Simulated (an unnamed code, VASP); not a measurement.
# SnS2 in two plane-wave programs

Wanted: the spread between two codes on one cell, functional and k mesh. The cell is taken from a series of runs on this material, whose earlier steps may have relaxed, scaled, displaced or heated it; both programs get it as it stands.

Main program and level: unnamed code; plane waves, with VASP 6.6.1 beside it; HSE06.

### 1. The starting structure

It takes space group P-3m1 (No. 164, trigonal). The conventional cell has a = 3.633 Å, b = 3.633 Å, c = 5.855 Å, α = 90.00°, β = 90.00°, γ = 120.00°. Nearest to Sn lie 6 S at 2.57 Å. Nearest to S lie 3 Sn at 2.57 Å. Farther neighbours and most contacts between anions are not listed.

### 2. VASP: single point, HSE06

With cell and atoms fixed, the geometry can't cause a difference; cores, projectors, grids and the points listed under the comparison can.

Lines of VASP's logs that name or quote its potential files are left out.

The run reads the wave functions of an earlier VASP run, which isn't shown here.

File INCAR:

```
SYSTEM = SnS2
PREC = Accurate
ENCUT = 400
EDIFF = 1E-06
NELM = 100
ISMEAR = -1
SIGMA = 0.02
LREAL = .FALSE.
ALGO = Normal
LHFCALC = .TRUE.
AEXX = 0.25
GGA = PE
HFSCREEN = 0.208
LASPH = .TRUE.
NBANDS = 19
PRECFOCK = Fast
LORBIT = 11
LWAVE = .FALSE.
LCHARG = .FALSE.
KPAR = 8
ISIF = 2
```

File POSCAR:

```
SnS2
1.0
    3.6328881600      0.0000000000      0.0000000000
   -1.8164440800      3.1461734357      0.0000000000
    0.0000000000      0.0000000000      5.8546194666
Sn S
1 2
Direct
    0.0000000000      0.0000000000      0.0000000000
    0.6666666667      0.3333333333      0.7453184843
    0.3333333333      0.6666666667      0.2546815157
```

File KPOINTS:

```
Automatic mesh
0
Gamma
6 6 3
0 0 0
```

PAW data sets: Sn_d and S (PBE family, release 64).

Launch:

```sh
$ mpirun -np 8 vasp_std
```

Numbers of over 12 decimals in the logs are rounded to 6 here.

Log:

```text
[banner, memory and clock lines left out]
running    8 mpi-ranks, on    1 nodes
 distrk:  each k-point on    1 cores,    8 groups
 distr:  one band on    1 cores,    1 groups

 POSCAR found type information on POSCAR SnS
 POSCAR found :  2 types and       3 ions
|                                                                             |
|           W    W    AA    RRRRR   N    N  II  N    N   GGGG   !!!           |
|           W    W   A  A   R    R  NN   N  II  NN   N  G    G  !!!           |
|           W    W  A    A  R    R  N N  N  II  N N  N  G       !!!           |
|           W WW W  AAAAAA  RRRRR   N  N N  II  N  N N  G  GGG   !            |
|           WW  WW  A    A  R   R   N   NN  II  N   NN  G    G                |
|           W    W  A    A  R    R  N    N  II  N    N   GGGG   !!!           |
|                                                                             |
|     For optimal performance we recommend to set                             |
|       NCORE = 2 up to number-of-cores-per-socket                            |
|     NCORE specifies how many cores store one orbital (NPAR=cpu/NCORE).      |
|     This setting can greatly improve the performance of VASP for DFT.       |
|     The default, NCORE=1 might be grossly inefficient on modern             |
|     multi-core architectures or massively parallel machines. Do your        |
|     Unfortunately you need to use the default for GW and RPA                |
|     calculations (for HF NCORE is supported but not extensively tested      |
|     yet).                                                                   |
|                                                                             |

 LDA part: xc-table for (Slater+PW92), standard interpolation
 found WAVECAR, reading the header
 POSCAR, INCAR and KPOINTS ok, starting setup
 FFT: planning ... GRIDC
 FFT: planning ... GRID_SOFT
 FFT: planning ... GRID
 reading WAVECAR
 the WAVECAR file was read successfully
 initial charge from wavefunction
 entering main loop
       N       E                     dE             d eps       ncg     rms          rms(c)
DAV:   1    -0.161387916133E+02   -0.16139E+02   -0.51658E-01   714   0.604E+00    0.155E+00
DAV:   2    -0.161476539120E+02   -0.88623E-02   -0.40743E-02   702   0.122E+00    0.101E+00
DAV:   3    -0.161469053865E+02    0.74853E-03   -0.29878E-03   988   0.394E-01    0.644E-01
DAV:   4    -0.161466711135E+02    0.23427E-03   -0.37286E-04   794   0.145E-01    0.367E-01
DAV:   5    -0.161465853770E+02    0.85736E-04   -0.65375E-05   789   0.732E-02    0.208E-01
DAV:   6    -0.161465566609E+02    0.28716E-04   -0.29029E-05   733   0.436E-02    0.115E-01
DAV:   7    -0.161465490388E+02    0.76221E-05   -0.80557E-06   786   0.219E-02    0.675E-02
DAV:   8    -0.161465467735E+02    0.22653E-05   -0.15388E-06   533   0.110E-02    0.403E-02
DAV:   9    -0.161465461688E+02    0.60467E-06   -0.66905E-07   379   0.768E-03
   1 F= -.16146546E+02 E0= -.16146546E+02  d E =-.671630E-11
```

Hardware: 8 MPI ranks of AMD EPYC 9R45 (Zen 5), shared host.

From OUTCAR (step 2):

```text
ion  position               nearest neighbor table
   1  0.000  0.000  0.000-   2 2.57   3 2.57   2 2.57   3 2.57   2 2.57   3 2.57
   2  0.667  0.333  0.745-   1 2.57   1 2.57   1 2.57
   3  0.333  0.667  0.255-   1 2.57   1 2.57   1 2.57

  LATTYP: Found a hexagonal cell.
 ALAT       =     3.6328881600
 C/A-ratio  =     1.6115606120

 Subroutine GETGRP returns: Found 12 space group operations
 (whereof 12 operations were pure point group operations)

The static configuration has the point symmetry D_3d.

 Found     17 irreducible k-points:

   k-points           NKPTS =     17   k-points in BZ     NKDIM =    108   number of bands    NBANDS=     19

   dimension x,y,z NGX =    24 NGY =   24 NGZ =   40
   dimension x,y,z NGXF=    48 NGYF=   48 NGZF=   80

   ENCUT  =  400.0 eV  29.40 Ry    5.42 a.u.   5.92  5.92  9.55*2*pi/ulx,y,z

   NELECT =      26.0000    total number of electrons

 k-points in reciprocal lattice and weights: Automatic mesh
   0.00000000  0.00000000  0.00000000       0.009
   0.16666667 -0.00000000  0.00000000       0.056
   0.33333333 -0.00000000  0.00000000       0.056
   0.50000000 -0.00000000  0.00000000       0.028
   0.16666667  0.16666667  0.00000000       0.056
   0.33333333  0.16666667  0.00000000       0.111
   0.33333333  0.33333333  0.00000000       0.019
   0.00000000  0.00000000  0.33333333       0.019
   0.16666667 -0.00000000  0.33333333       0.056
[...]
-0.16666667  0.50000000  0.33333333       0.111
   0.33333333  0.33333333  0.33333333       0.037

  exchange ACFDT corr.  =         0.00000000  see jH, gK, PRB 81, 115126

 average (electrostatic) potential at core
       1 -95.7338       2 -82.0715       3 -82.0715

 E-fermi :   4.6711

 k-point     1 :       0.0000    0.0000    0.0000
  band No.  band energies     occupation
    ...
      9       3.6514      2.00000
     10       3.6514      2.00000
     11       3.9433      2.00000
     12       3.9433      2.00000
     13       4.2145      2.00000
     14       7.1802      0.00000
     15       8.9434      0.00000
     16      10.8701      0.00000
     17      10.8701      0.00000
     18      14.2979      0.00000
    ...

 k-point     2 :       0.1667   -0.0000    0.0000
  band No.  band energies     occupation
    ...
      9       1.6075      2.00000
     10       2.8154      2.00000
     11       2.8166      2.00000
     12       4.1923      2.00000
     13       4.1996      2.00000
     14       8.1536      0.00000
     15       9.7954      0.00000
     16      10.8541      0.00000
     17      11.3584      0.00000
     18      13.2522      0.00000
    ...

 k-point     3 :       0.3333   -0.0000    0.0000
  band No.  band energies     occupation
    ...
      9      -0.0689      2.00000
     10       1.2586      2.00000
     11       1.9119      2.00000
     12       3.6958      2.00000
     13       4.0967      2.00000
     14       7.2907      0.00000
     15       9.9788      0.00000
     16      11.5191      0.00000
     17      11.5685      0.00000
     18      12.6464      0.00000
    ...

  Total        0.2627164      0.2627164     -0.4437988      0.0000000      0.0000000      0.0000000
  in kB        6.2901983      6.2901983    -10.6258408      0.0000000      0.0000000      0.0000000
  external PRESSURE =       0.6515186 kB  Pullay stress =       0.0000000 kB

  energy-cutoff  :      400.00
  volume of cell :       66.92
      direct lattice vectors                 reciprocal lattice vectors
     3.632888160  0.000000000  0.000000000     0.275263084  0.158923216  0.000000000
    -1.816444080  3.146173436  0.000000000     0.000000000  0.317846432  0.000000000
     0.000000000  0.000000000  5.854619467     0.000000000  0.000000000  0.170805294

 POSITION                                       TOTAL-FORCE (eV/Angst)
 -----------------------------------------------------------------------------------
      0.00000      0.00000      0.00000        -0.000000      0.000000      0.000000
      1.81644      1.04872      4.36356        -0.000000      0.000000      0.541452
     -0.00000      2.09745      1.49106         0.000000     -0.000000     -0.541452
 -----------------------------------------------------------------------------------
    total drift:                                0.000001      0.000000      0.000002

  FREE ENERGIE OF THE ION-ELECTRON SYSTEM (eV)
  ---------------------------------------------------
  free  energy   TOTEN  =       -16.1465461688 eV

  energy  without entropy=      -16.1465461688  energy(sigma->0) =      -16.14654617

 total charge
# of ion       s       p       d       tot
------------------------------------------
    1        1.000   1.055  10.159  12.214
    2        1.360   2.351   0.000   3.711
    3        1.360   2.351   0.000   3.711
--------------------------------------------------
tot          3.719   5.757  10.159  19.636

[... 3 further parts left out ...]
```

The gap is read on the k-mesh alone, so it is an upper bound where the band edges lie off the mesh. The PAW data sets were made with PBE, which is usual practice but a small mismatch for other functionals.

[end of part 1 of 2]

[Lines on the potential files, build, host, timing and source positions are cut from VASP's logs without a mark.]

[Logs are printed without paths, hosts, clocks, repeated set-up lines and the standing remarks that a program may print on its own settings, such as how far it seeks lower states.]

[Hosts, paths, dates, database ids (printed as entryN), source tags and the programs' standing remarks are cut or masked in the printed files.]

[VASP runs that did not converge can be left out without a line of their own.]
